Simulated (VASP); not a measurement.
A run of VASP 6.6.1:

File INCAR:

```
SYSTEM = TiOs
ALGO     = Normal         ! electronic algorithm
EDIFF    = 1E-7           ! SCF threshold, eV
ENCUT    = 520            ! plane-wave cutoff, eV
GGA      = PS             ! functional
ISIF     = 2              ! what is computed and relaxed
ISMEAR   = -1             ! smearing method
LASPH    = .TRUE.         ! aspherical terms in the spheres
LCHARG   = .FALSE.        ! write CHGCAR
LREAL    = .FALSE.        ! projectors in reciprocal space
LWAVE    = .FALSE.        ! write WAVECAR
NBANDS   = 17             ! bands
NELM     = 100            ! most SCF steps
PREC     = Accurate       ! precision mode
SIGMA    = 0.03           ! smearing width, eV
```

File KPOINTS:

```
k-points
0
G
  13 13 13
  0 0 0
```

Contents of POSCAR:

```
TiOs
1.0
    3.0593282362      0.0000000000      0.0000000000
    0.0000000000      3.0593282362      0.0000000000
    0.0000000000      0.0000000000      3.0593282362
Ti Os
1 1
Direct
    0.5000000000      0.5000000000      0.5000000000
    0.0000000000      0.0000000000      0.0000000000
```

Potentials or basis: VASP PAW PBE potentials, release 64 (Ti_sv, Os).

Command:

```console
$ cat potpaw_PBE.64/Ti_sv/POTCAR potpaw_PBE.64/Os/POTCAR > POTCAR
$ mpirun -np 1 vasp_std > vasp.out
```

Hardware: 1 thread of Intel(R) Xeon(R) 6975P-C (Granite Rapids) (shared host).

Problem. How long does it take, and how much memory?

Solution. It took 18 s on 1 thread of Intel(R) Xeon(R) 6975P-C (Granite Rapids), on a shared host, peak memory 0.17 GiB. Counts: scf iterations 15, k points 84.
